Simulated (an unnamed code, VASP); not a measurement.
**Cross-check of MoSe2 between VASP and the unnamed code**

Aim: how closely do two programs agree when they are given the same cell, functional and k mesh? The cell is taken from a series of runs on this material, whose earlier steps may have relaxed, scaled, displaced or heated it; both programs get it as it stands.

Program: the unnamed code. Level of theory: plane waves, with VASP 6.6.1 beside it; PBE with D3(BJ). Results are calculated unless marked as measured.

## (1) The starting structure

Symmetry: P6_3/mmc, No. 194, hexagonal system. Conventional cell: a = 3.271 Å, b = 3.271 Å, c = 12.648 Å, α = 90.00°, β = 90.00°, γ = 120.00°. Nearest to Se lie 3 Mo at 2.52 Å. Nearest to Mo lie 6 Se at 2.52 Å. Farther neighbours and most contacts between anions are not listed.

## (2) the unnamed code: zone-centre phonons, PBE with D3(BJ)

The unnamed code runs on its PAW soft_1 files.

Second derivatives magnify differences that forces hide, and they need a tight electronic threshold.

input.yaml reads:

```yaml
crystal:
  lattice:
    - [3.2711851461, 0.0, 0.0]
    - [-1.6355925731, 2.832929437, 0.0]
    - [0.0, 0.0, 12.6475845933]
  atoms:
    - { symbol: Se, position: [0.3333333333, 0.6666666667, 0.6176024512] }
    - { symbol: Se, position: [0.6666666667, 0.3333333333, 0.1176024512] }
    - { symbol: Se, position: [0.3333333333, 0.6666666667, 0.8823975488] }
    - { symbol: Se, position: [0.6666666667, 0.3333333333, 0.3823975488] }
    - { symbol: Mo, position: [0.3333333333, 0.6666666667, 0.25] }
    - { symbol: Mo, position: [0.6666666667, 0.3333333333, 0.75] }
kpoints:
  mp_grid: { grid: [12, 12, 3] }
hamiltonian:
  xc: pbe
  dispersion: d3bj
  pseudopotentials: { kind: paw, paw: { folder: soft_1 } }
scf:
  occupations: { method: fixed }
output:
  eigenvalues: true
phonons:
  method: dfpt
  dielectric: true
  rigid_motions: translations
```

Command:

```console
> dft run input.yaml --threads 4 --pin off --max-ram 16384MiB --backend cpu --events-out ev --progress --plain --runs-dir out
```

Numbers of over 12 decimals in the logs are rounded to 6 here.

The log of the run:

```text
Engine: dft, x86_64-unknown-linux-gnu
Pseudopotentials: kind: paw
Pseudopotential: Se, paw, valence charge 16, recommended cutoff 420 eV (normal), soft_1/Se.paw
Pseudopotential: Mo, paw, valence charge 14, recommended cutoff 420 eV (normal), soft_1/Mo.paw
Functional definition: PBE
  parameter kappa = 0.804
  parameter beta = 0.066725
  exchange = pbe_x(kappa = kappa, mu = beta*pi^2/3)
  correlation = pbe_c(beta = beta)
Crystal: 6 atoms, lattice volume = 117.206 Å³
Basis set: ecut = 420 eV, 2347 PW (Γ), exchange–correlation on 48×48×180 points (8 copies of the dense FFT grid, shifted against one another)
Bands: 56, of which v1, the nominal top of the filled ones, is band 46 counted from 1 (45 counted from 0)
Symmetry: 24 space group operations
k-points: 121 of 432 (irreducible under 2 space group operations, time reversal used)
Non-local potential: Se, projectors of the file, l = 0: 2, l = 1: 2, l = 2: 3, l = 3: 1
Non-local potential: Mo, projectors of the file, l = 0: 3, l = 1: 2, l = 2: 2, l = 3: 1
PAW form: soft (Blöchl's): semilocal exchange-correlation on the pseudo side does not see the compensation charge
PAW one-centre angular grid: Se, 590 points (default); XC on 64 Gauss nodes
PAW one-centre angular grid: Mo, 590 points (default); XC on 64 Gauss nodes
Initial density: superposition of atomic densities (chi_scale 0.1, normalization cell, long waves kept (reshape's long-wave potential 0.08 eV rms))
Initial wavefunctions: pseudopotential atomic-orbital guess
Functional: x = pbe(κ = 0.804, μ = 0.219515), c = pbe(β = 0.066725)
SCF iter   1: F=—  HF=-31796.699058 eV  |F-HF|=—  |Δ(HF+E_count)|=         —  Δρ=4.26e-2  dr2=5.78e0  ethr=3.10e-3  ⟨swp⟩=4.7  Hψ=20725  notcnv=0  defer=720
preconditioner: auto → Resta (q_TF=auto, 2.620 Å⁻¹)  ε∞=6.5  [insulator: Δε(μ)=0.651 eV  Ē_g=8.759 eV  n_scr=40 (ndim 8)  ℏωp=20.6 eV  f_vac=0.010  ε∞_Penn≈6.5]
SCF iter   2: F=—  HF=-31795.699939 eV  |F-HF|=—  |Δ(HF+E_count)|=   9.99e-1  Δρ=2.71e-2  dr2=1.47e0  ethr=3.10e-3  ⟨swp⟩=2.0  Hψ=9031  notcnv=0  defer=571
SCF iter   3: F=—  HF=-31795.377897 eV  |F-HF|=—  |Δ(HF+E_count)|=   3.22e-1  Δρ=1.48e-2  dr2=7.80e-1  ethr=1.60e-3  ⟨swp⟩=2.5  Hψ=10257  notcnv=0  defer=483
SCF iter   4: F=—  HF=-31795.281135 eV  |F-HF|=—  |Δ(HF+E_count)|=   9.68e-2  Δρ=3.72e-3  dr2=1.88e-2  ethr=8.48e-4  ⟨swp⟩=2.0  Hψ=7980  notcnv=0  defer=881
SCF iter   5: F=—  HF=-31795.282583 eV  |F-HF|=—  |Δ(HF+E_count)|=   1.45e-3  Δρ=8.79e-4  dr2=2.68e-3  ethr=2.05e-5  ⟨swp⟩=2.2  Hψ=12059  notcnv=0  defer=968
SCF iter   6: F=—  HF=-31795.283005 eV  |F-HF|=—  |Δ(HF+E_count)|=   4.22e-4  Δρ=4.00e-4  dr2=2.28e-4  ethr=2.91e-6  ⟨swp⟩=2.0  Hψ=12093  notcnv=0  defer=968
SCF iter   7: F=—  HF=-31795.283063 eV  |F-HF|=—  |Δ(HF+E_count)|=   5.78e-5  Δρ=1.53e-4  dr2=6.28e-5  ethr=2.48e-7  ⟨swp⟩=2.0  Hψ=11962  notcnv=0  defer=801
SCF iter   8: F=—  HF=-31795.283090 eV  |F-HF|=—  |Δ(HF+E_count)|=   2.75e-5  Δρ=5.44e-5  dr2=2.48e-6  ethr=6.82e-8  ⟨swp⟩=2.0  Hψ=8399  notcnv=0  defer=241
SCF iter   9: F=—  HF=-31795.283096 eV  |F-HF|=—  |Δ(HF+E_count)|=   5.52e-6  Δρ=1.22e-5  dr2=1.35e-7  ethr=2.69e-9  ⟨swp⟩=2.0  Hψ=8708  notcnv=0  defer=241
SCF iter  10: F=—  HF=-31795.283096 eV  |F-HF|=—  |Δ(HF+E_count)|=   1.84e-7  Δρ=3.99e-6  dr2=1.23e-8  ethr=1.47e-10  ⟨swp⟩=2.2  Hψ=9707  notcnv=0  defer=241
SCF iter  11: F=—  HF=-31795.283096 eV  |F-HF|=—  |Δ(HF+E_count)|=   1.24e-8  Δρ=1.01e-6  dr2=7.20e-10  ethr=1.34e-11  ⟨swp⟩=2.0  Hψ=11859  notcnv=0  defer=241
SCF iter  12: F=—  HF=-31795.283096 eV  |F-HF|=—  |Δ(HF+E_count)|=  2.98e-10  Δρ=2.76e-7  dr2=1.98e-10  ethr=1.00e-12  ⟨swp⟩=13.3  Hψ=39517  notcnv=0
SCF iter  13: F=-31795.283096 eV  HF=-31795.283096 eV  |F-HF|=8.73e-11  |Δ(HF+E_count)|=  2.18e-11  Δρ=1.73e-7  dr2=8.79e-11  ethr=1.00e-12  ⟨swp⟩=6.0  Hψ=30623  notcnv=0
SCF 1 converged in 13 iterations: F = -31795.283096 eV  dr2 = 8.79e-11
  greatest PAW one-centre occupation: 1.000 electrons in one spin orbital (limit 2), on the Se atom at site 2 (counted from 0), in its partial waves of l = 2
NSCF: frozen V_eff on 4 k-points
DFPT response loops at Γ: preconditioner auto → Resta (q_TF=auto, 2.620 Å⁻¹)  ε∞=9.0 (no band partly filled); β = 1.00, the filter's whole step (`scf.mixing.beta` (0.50) is not read by the response loops at its default; to damp them type it under 1.00, their step now; it binds the ground state too); Broyden in place of MSR1
── the response to a field inside a basis, on 12×12×4 k-points: an SCF that follows is theirs, and a resumed run solves both again ──
Bands: 47, of which v1, the nominal top of the filled ones, is band 46 counted from 1 (45 counted from 0)
k-points: 84 of 576 (irreducible under 8 space group operations)
Initial density: handed on by an earlier stage of this run
Initial wavefunctions: pseudopotential atomic-orbital guess (no wavefunctions were taken with the density)
Eigensolver: Dense (84 Hₖ)
SCF iter   1: F=—  HF=-31795.061462 eV  |F-HF|=—  |Δ(HF+E_count)|=         —  Δρ=4.94e-4  dr2=1.03e-4  ethr=1.00e-1
preconditioner: auto → Resta (q_TF=auto, 2.620 Å⁻¹)  ε∞=10.2  [insulator: Δε(μ)=0.797 eV  Ē_g=6.775 eV  n_scr=40 (ndim 8)  ℏωp=20.6 eV  f_vac=0.027  ε∞_Penn≈10.2]
SCF iter   2: F=—  HF=-31795.061526 eV  |F-HF|=—  |Δ(HF+E_count)|=   6.38e-5  Δρ=2.88e-4  dr2=3.95e-5  ethr=1.12e-7
SCF iter   3: F=—  HF=-31795.061561 eV  |F-HF|=—  |Δ(HF+E_count)|=   3.49e-5  Δρ=4.64e-5  dr2=3.62e-6  ethr=4.30e-8
SCF iter   4: F=—  HF=-31795.061561 eV  |F-HF|=—  |Δ(HF+E_count)|=   1.00e-7  Δρ=2.23e-5  dr2=1.10e-6  ethr=3.93e-9
SCF iter   5: F=-31795.061561 eV  HF=-31795.061561 eV  |F-HF|=3.68e-9  |Δ(HF+E_count)|=   2.36e-7  Δρ=7.99e-6  dr2=8.21e-8  ethr=1.19e-9
SCF 1 converged in 5 iterations: F = -31795.061561 eV  dr2 = 8.21e-8
  greatest PAW one-centre occupation: 1.000 electrons in one spin orbital (limit 2), on the Se atom at site 3 (counted from 0), in its partial waves of l = 2
DFPT response loops at Γ: preconditioner auto → Resta (q_TF=auto, 2.620 Å⁻¹)  ε∞=8.7 (no band partly filled); β = 1.00, the filter's whole step (`scf.mixing.beta` (0.50) is not read by the response loops at its default; to damp them type it under 1.00, their step now; it binds the ground state too); Broyden in place of MSR1
SCF converged after 13 iterations
Free energy (F): -31795.283096 eV
Harris-Foulkes:  -31795.283096 eV  (|F-HF|=8.73e-11)
Internal energy: -31795.283096 eV  (E = F + TS)
E sigma→0 (E₀):  -31795.283096 eV
Fermi energy:    12.702795 eV
--- Per-component energies (eV) ---
  E_band       = -1608.932680
  E_kinetic    = 1291.346620
  E_local      = -12198.608917  (includes V_loc(G=0)·N_el)
  E_nonlocal   = -1119.755537
  E_hartree    = 6147.016994
  E_xc         = -695.599412
  E_vxc        = -804.763466  (∫ρ·V_xc dr)
  E_paw        = -14943.718452  (= ΣΔE_a)
  E_vpaw       = -1071.183616  (= ΣTr[D̂ρ^β])
  E_aug_tail   = -0.001438  (compensation charges beyond the density's cutoff)
  E_ewald      = -10273.057003
  E_disp       = -2.905951  (pairwise vdW)
  E_smearing   = -0.000000  (= −TS)
  E_closure    = 0.000000  (closes the sum)
  Σ components = -31795.283096   (vs F -31795.283096, Δ=0.00e0)
--- Band table (eV; the first three rows and the last of 121) ---
  k-point 0: bands = [... 42 lower, 11.2126, 11.4704, 12.0589, 12.7028, 15.1558, 15.1558, 15.2522, 15.2522, ... 6 higher]
  k-point 1: bands = [... 42 lower, 11.1958, 11.1958, 12.4006, 12.6383, 15.1617, 15.1617, 15.1916, 15.1916, ... 6 higher]
  k-point 2: bands = [... 42 lower, 11.1986, 11.4992, 12.1713, 12.5183, 14.9612, 14.9812, 15.0275, 15.1200, ... 6 higher]
  k-point 120: bands = [... 42 lower, 10.3998, 10.6720, 11.8031, 11.8977, 13.9294, 14.2538, 14.6054, 14.7169, ... 6 higher]
--- Phonons (Γ-DFPT): 4 representative perturbations + reference, on 121 of 432 k-points (Σ response iterations 15) ---
  k mesh reduced under 2 symmetry operations, with k and −k counted as one. Each operation leaves every solved perturbation unchanged. A smaller set is not considered because the run solves the response to a homogeneous field
  ASR residual: 1.749e-4 → 0.000e0 eV/Å²; symmetrization residual: 2.577e-5 eV/Å²
  pairwise dispersion correction: d3bj (s6 = 1.0, s8 = 0.7875, a1 = 0.4289, a2_bohr = 4.4407), with the weights of each atom's references fixed at the reference crystal's, and the forces and stress that the weights' published response gives there kept as a pressure on the atom's counted neighbours (hamiltonian.dispersion)
  ASR residual per site (eV/Å²): 7.01e-5 7.01e-5 7.01e-5 7.01e-5 1.75e-4 1.75e-4
  Γ frequencies (cm⁻¹): 0.00 0.00 0.00 31.85 31.85 55.07 165.72 165.72 168.26 168.26 238.42 245.58 283.01 283.01 283.29 283.29 346.97 351.08
  ε∞ (high-frequency dielectric tensor):
       17.158173     0.000000     0.000000
        0.000000    17.158173     0.000000
        0.000000     0.000000     9.241277
  ε⁰ (static dielectric tensor: ions relaxed, cell fixed):
       17.729095     0.000000     0.000000
        0.000000    17.729095     0.000000
        0.000000     0.000000     9.393406
  ε⁰ − ε∞ (ionic part):
        0.570922     0.000000     0.000000
        0.000000     0.570922    -0.000000
        0.000000    -0.000000     0.152129
  softest optical mode at Γ: 31.85 cm⁻¹; the repairs (sum rule, projections) moved no ω² at Γ by more than (1.45 cm⁻¹)²
  Born effective charges Z* (e; rows j = field, columns β = displacement):
    site 0:
         0.90238    0.00000    0.00000
        -0.00000    0.90238   -0.00000
         0.00000   -0.00000    0.57050
    site 1:
         0.90238   -0.00000    0.00000
         0.00000    0.90238    0.00000
         0.00000    0.00000    0.57050
    site 2:
         0.90238    0.00000    0.00000
        -0.00000    0.90238    0.00000
         0.00000    0.00000    0.57050
    site 3:
         0.90238    0.00000    0.00000
         0.00000    0.90238   -0.00000
         0.00000   -0.00000    0.57050
    site 4:
        -1.80477   -0.00000   -0.00000
        -0.00000   -1.80477    0.00000
        -0.00000    0.00000   -1.14101
    site 5:
[...]
Z* charge neutrality: 3.070e-2 e pre-enforcement
  solved inside a basis spanned on kpoints, on 12×12×4 k-points, its susceptibility summed on 16×16×4: ε∞ is read to err by 9.2e-2, Z* by 2.6e-2 e (field_mesh: kpoints solves on kpoints); Z* is corrected for what the basis lacks
  optical modes at Γ without the LO–TO term, one row a degenerate level:
      ω (cm⁻¹)  modes    IR ((D/Å)²/amu)
[...]
optical modes at Γ + LO–TO along q̂ = [1.0000, 0.0000, 0.0000]:
      ω (cm⁻¹)  modes    IR ((D/Å)²/amu)
[...]
optical modes at Γ + LO–TO along q̂ = [0.0000, 1.0000, 0.0000]:
      ω (cm⁻¹)  modes    IR ((D/Å)²/amu)
[...]
optical modes at Γ + LO–TO along q̂ = [0.0000, 0.0000, 1.0000]:
      ω (cm⁻¹)  modes    IR ((D/Å)²/amu)
[...]
165.72      2             0.0000
        168.26      2             0.0000
        238.42      1             0.0000
        245.58      1             0.0000
        283.01      2             0.0000
        283.29      2             5.0358
        349.81      1             1.0064
        351.08      1             0.0000
```

Wall time 2.7 min (4 threads of Intel Xeon Platinum 8488C (Sapphire Rapids), shared host); peak memory 3.1 GiB.

(Continued in part 2 of 2.)

[Lines on the potential files, build, host, timing and source positions are cut from VASP's logs without a mark.]

[Logs are printed without paths, hosts, clocks, repeated set-up lines and the standing remarks that a program may print on its own settings, such as how far it seeks lower states.]

[Hosts, paths, dates, database ids (printed as entryN), source tags and the programs' standing remarks are cut or masked in the printed files.]

[VASP runs that did not converge can be left out without a line of their own.]
